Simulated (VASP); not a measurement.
# NaSiO3 (Pm-3m) in VASP: notebook, part 2 of 2

VASP 6.6.1.

## 3. Single point, PBEsol

This run uses another cell than the first one, of 8.85 Å³/atom, 1.032 times its volume.

File INCAR:

```
SYSTEM = NaSiO3
PREC = Accurate
ENCUT = 520
EDIFF = 1E-7
ISMEAR = -1
SIGMA = 0.1
LREAL = .False.
LASPH = .True.
NELM = 60
ALGO = Normal
ISIF = 2
LWAVE = .False.
LCHARG = .False.
GGA = PS
NBANDS = 22
```

File KPOINTS:

```
regular mesh
0
Gamma
  7 7 7
  0 0 0
```

File POSCAR:

```
NaSiO3
1.0
    3.5373492664      0.0000000000      0.0000000000
    0.0000000000      3.5373492664      0.0000000000
    0.0000000000      0.0000000000      3.5373492664
Na Si O
1 1 3
Direct
    0.0000000000      0.0000000000      0.0000000000
    0.5000000000      0.5000000000      0.5000000000
    0.5000000000      0.5000000000      0.0000000000
    0.5000000000      0.0000000000      0.5000000000
    0.0000000000      0.5000000000      0.5000000000
```

Potentials or basis: VASP PAW PBE potentials, release 64 (Na_pv, Si, O).

On the command line:

```console
$ cat potpaw_PBE.64/Na_pv/POTCAR potpaw_PBE.64/Si/POTCAR potpaw_PBE.64/O/POTCAR > POTCAR
$ mpirun -np 1 vasp_std > vasp.out
```

Wall time 27 s (1 thread of Intel Xeon 8259CL, shared host); peak memory 0.16 GiB.

The run converged. Its results:

```yaml
Free_energy: -33.0544 eV
Pressure: -0.6 GPa
```

Levels at points of the mesh, in eV from the Fermi level:
| k point | band 11 | band 12 | band 13 | band 14 | band 15 | band 16 | band 17 | band 18 | band 19 | band 20 |
| --- | --- | --- | --- | --- | --- | --- | --- | --- | --- | --- |
| (0.00, 0.00, 0.00) | -0.95 | -0.95 | -0.69 | -0.69 | -0.69 | 5.00 | 7.42 | 12.34 | 12.34 | 12.34 |

Caveat: the PAW data sets were made with another functional, which shifts forces and pressure a little; an odd number of electrons without spin polarisation forces a metal; a magnetic or distorted state may lie lower.

## 4. Single point, PBEsol

This run uses another cell than the first one, of 9.12 Å³/atom, 1.063 times its volume.

File INCAR:

```
ALGO = Normal
EDIFF = 1E-6
ENCUT = 520
GGA = PS
ISIF = 2
ISMEAR = -1
LASPH = T
LCHARG = F
LREAL = F
LWAVE = F
NBANDS = 22
NELM = 60
PREC = Accurate
SIGMA = 0.1
```

File KPOINTS:

```
k-points
0
Gamma
  7 7 7
```

Changes to POSCAR since step 3:

```diff
@@ -2,5 +2,5 @@
 1.0
-    3.5373492664      0.0000000000      0.0000000000
-    0.0000000000      3.5373492664      0.0000000000
-    0.0000000000      0.0000000000      3.5373492664
+    3.5730824856      0.0000000000      0.0000000000
+    0.0000000000      3.5730824856      0.0000000000
+    0.0000000000      0.0000000000      3.5730824856
 Na Si O
```

On the command line:

```console
$ cat potpaw_PBE.64/Na_pv/POTCAR potpaw_PBE.64/Si/POTCAR potpaw_PBE.64/O/POTCAR > POTCAR
$ mpirun -np 1 vasp_std > vasp.out
```

Run time: 21 s. Hardware: 1 thread of Intel Xeon 8259CL, shared host; peak memory 0.16 GiB.

The run converged. Its results:

```
Free energy : -33.0257 eV
Pressure    : -6.4 GPa
```

Levels at points of the mesh, in eV from the Fermi level:
```
           k point  band 12  band 13  band 14  band 15  band 16  band 17  band 18  band 19
(0.00, 0.00, 0.00)    -0.91    -0.68    -0.68    -0.68     4.52     7.23    12.26    12.26
```

Caveat: the PAW data sets were made with another functional, which shifts forces and pressure a little; an odd number of electrons without spin polarisation forces a metal; a magnetic or distorted state may lie lower.

## 5. Single point, PBEsol

This run uses another cell than the first one, of 9.39 Å³/atom, 1.095 times its volume.

File INCAR:

```
ALGO = Normal
EDIFF = 1E-6
ENCUT = 520
GGA = PS
ISIF = 2
ISMEAR = -1
LASPH = T
LCHARG = T
LELF = T
LREAL = F
LVHAR = T
LWAVE = F
NBANDS = 22
NELM = 100
PREC = Accurate
SIGMA = 0.1
```

KPOINTS is that of step 4.

Changes to POSCAR since step 4:

```diff
@@ -2,5 +2,5 @@
 1.0
-    3.5730824856      0.0000000000      0.0000000000
-    0.0000000000      3.5730824856      0.0000000000
-    0.0000000000      0.0000000000      3.5730824856
+    3.6081149400      0.0000000000      0.0000000000
+    0.0000000000      3.6081149400      0.0000000000
+    0.0000000000      0.0000000000      3.6081149400
 Na Si O
```

On the command line:

```console
$ cat potpaw_PBE.64/Na_pv/POTCAR potpaw_PBE.64/Si/POTCAR potpaw_PBE.64/O/POTCAR > POTCAR
$ mpirun -np 1 vasp_std > vasp.out
```

It took 26 s on 1 thread of Intel Xeon 8259CL, shared host; peak memory 0.16 GiB.

The run converged. Its results:

| Quantity | Value |
| --- | --- |
| Free energy | -32.9514 eV |
| Pressure | -11.4 GPa |

Levels at points of the mesh, in eV from the Fermi level:
| k point | band 11 | band 12 | band 13 | band 14 | band 15 | band 16 | band 17 | band 18 | band 19 | band 20 |
| --- | --- | --- | --- | --- | --- | --- | --- | --- | --- | --- |
| (0.00, 0.00, 0.00) | -0.87 | -0.87 | -0.67 | -0.67 | -0.67 | 4.06 | 7.08 | 12.19 | 12.19 | 12.19 |

Caveat: the PAW data sets were made with another functional, which shifts forces and pressure a little; an odd number of electrons without spin polarisation forces a metal; a magnetic or distorted state may lie lower.

## 6. Single point, PBEsol

This run uses another cell than the first one, of 9.67 Å³/atom, 1.126 times its volume.

File INCAR:

```
SYSTEM = NaSiO3
  PREC = Accurate
  ENCUT = 520
  EDIFF = 1E-7
  ISMEAR = -1
  SIGMA = 0.1
  LREAL = .FALSE.
  LASPH = .TRUE.
  NELM = 100
  ALGO = Normal
  ISIF = 2
  LWAVE = .FALSE.
  LCHARG = .FALSE.
  GGA = PS
  NBANDS = 22
```

File KPOINTS:

```
Automatic mesh
0
G
  7 7 7
  0 0 0
```

Changes to POSCAR since step 5:

```diff
@@ -2,5 +2,5 @@
 1.0
-    3.6081149400      0.0000000000      0.0000000000
-    0.0000000000      3.6081149400      0.0000000000
-    0.0000000000      0.0000000000      3.6081149400
+    3.6424800077      0.0000000000      0.0000000000
+    0.0000000000      3.6424800077      0.0000000000
+    0.0000000000      0.0000000000      3.6424800077
 Na Si O
```

Potentials or basis: VASP PAW PBE potentials, release 64 (Na_pv, Si, O).

On the command line:

```console
$ cat potpaw_PBE.64/Na_pv/POTCAR potpaw_PBE.64/Si/POTCAR potpaw_PBE.64/O/POTCAR > POTCAR
$ mpirun -np 1 vasp_std > vasp.out
```

OUTCAR:

```text
SYSTEM = NaSiO3
   PREC = Accurate
   ENCUT = 520
   EDIFF = 1E-7
   ISMEAR = -1
   LREAL = .FALSE.
   LASPH = .TRUE.
   NELM = 100
   ISIF = 2
   GGA = PS

 ion  position               nearest neighbor table
   1  0.000  0.000  0.000-
   2  0.500  0.500  0.500-   3 1.82   4 1.82   5 1.82   3 1.82   4 1.82   5 1.82
   3  0.500  0.500  0.000-   2 1.82   2 1.82
   4  0.500  0.000  0.500-   2 1.82   2 1.82
[... 696 lines left out ...]
  Direction    XX          YY          ZZ          XY          YZ          ZX
  --------------------------------------------------------------------------------------
  -------------------------------------------------------------------------------------
  Total       -4.7156175     -4.7156175     -4.7156175     -0.0000000     -0.0000000     -0.0000000
  in kB     -156.3355069   -156.3355069   -156.3355069     -0.0000000     -0.0000000     -0.0000000
  external PRESSURE =    -156.3355069 kB  Pullay stress =       0.0000000 kB

 VOLUME and BASIS-vectors are now :
 -----------------------------------------------------------------------------
  energy-cutoff  :      520.00
  volume of cell :       48.33
      direct lattice vectors                 reciprocal lattice vectors
     3.642480008  0.000000000  0.000000000     0.274538226  0.000000000  0.000000000
     0.000000000  3.642480008  0.000000000     0.000000000  0.274538226  0.000000000
     0.000000000  0.000000000  3.642480008     0.000000000  0.000000000  0.274538226

 POSITION                                       TOTAL-FORCE (eV/Angst)
 -----------------------------------------------------------------------------------
      0.00000      0.00000      0.00000         0.000000      0.000000      0.000000
      1.82124      1.82124      1.82124         0.000000      0.000000      0.000000
      1.82124      1.82124      0.00000         0.000000      0.000000      0.000000
      1.82124      0.00000      1.82124         0.000000      0.000000      0.000000
      0.00000      1.82124      1.82124         0.000000      0.000000      0.000000
 -----------------------------------------------------------------------------------
    total drift:                                0.000000      0.000000      0.000000

  FREE ENERGIE OF THE ION-ELECTRON SYSTEM (eV)
  ---------------------------------------------------
  free  energy   TOTEN  =       -32.8385001125 eV

  energy  without entropy=      -32.7511251147  energy(sigma->0) =      -32.79481261
```

Wall time 29 s (1 thread of Intel Xeon 8259CL, shared host); peak memory 0.16 GiB.

What came out:

```yaml
Free_energy: -32.8385 eV
Pressure: -15.6 GPa
```

Caveat: the PAW data sets were made with another functional, which shifts forces and pressure a little; an odd number of electrons without spin polarisation forces a metal; a magnetic or distorted state may lie lower.

## 7. The runs side by side

| cell | gap on the mesh (eV) | pressure (GPa) |
| --- | --- | --- |
| a = 3.501 Å, 5 atoms | none | 6.2 |
| a = 3.537 Å, 5 atoms | none | -0.6 |
| a = 3.573 Å, 5 atoms | none | -6.4 |
| a = 3.608 Å, 5 atoms | none | -11.4 |
| a = 3.642 Å, 5 atoms | none | -15.6 |

Alike in all rows: task single point; level PBEsol; potentials or basis VASP PAW PBE potentials, release 64 (Na_pv, Si, O); no spin polarisation; k mesh 7 × 7 × 7; cutoff (eV) 520; smearing fermi-dirac 0.1 eV.

Caveats: the PAW data sets were made with another functional, which shifts forces and pressure a little; an odd number of electrons without spin polarisation forces a metal; a magnetic or distorted state may lie lower.

Absolute energies hang on the potentials; compare differences alone.
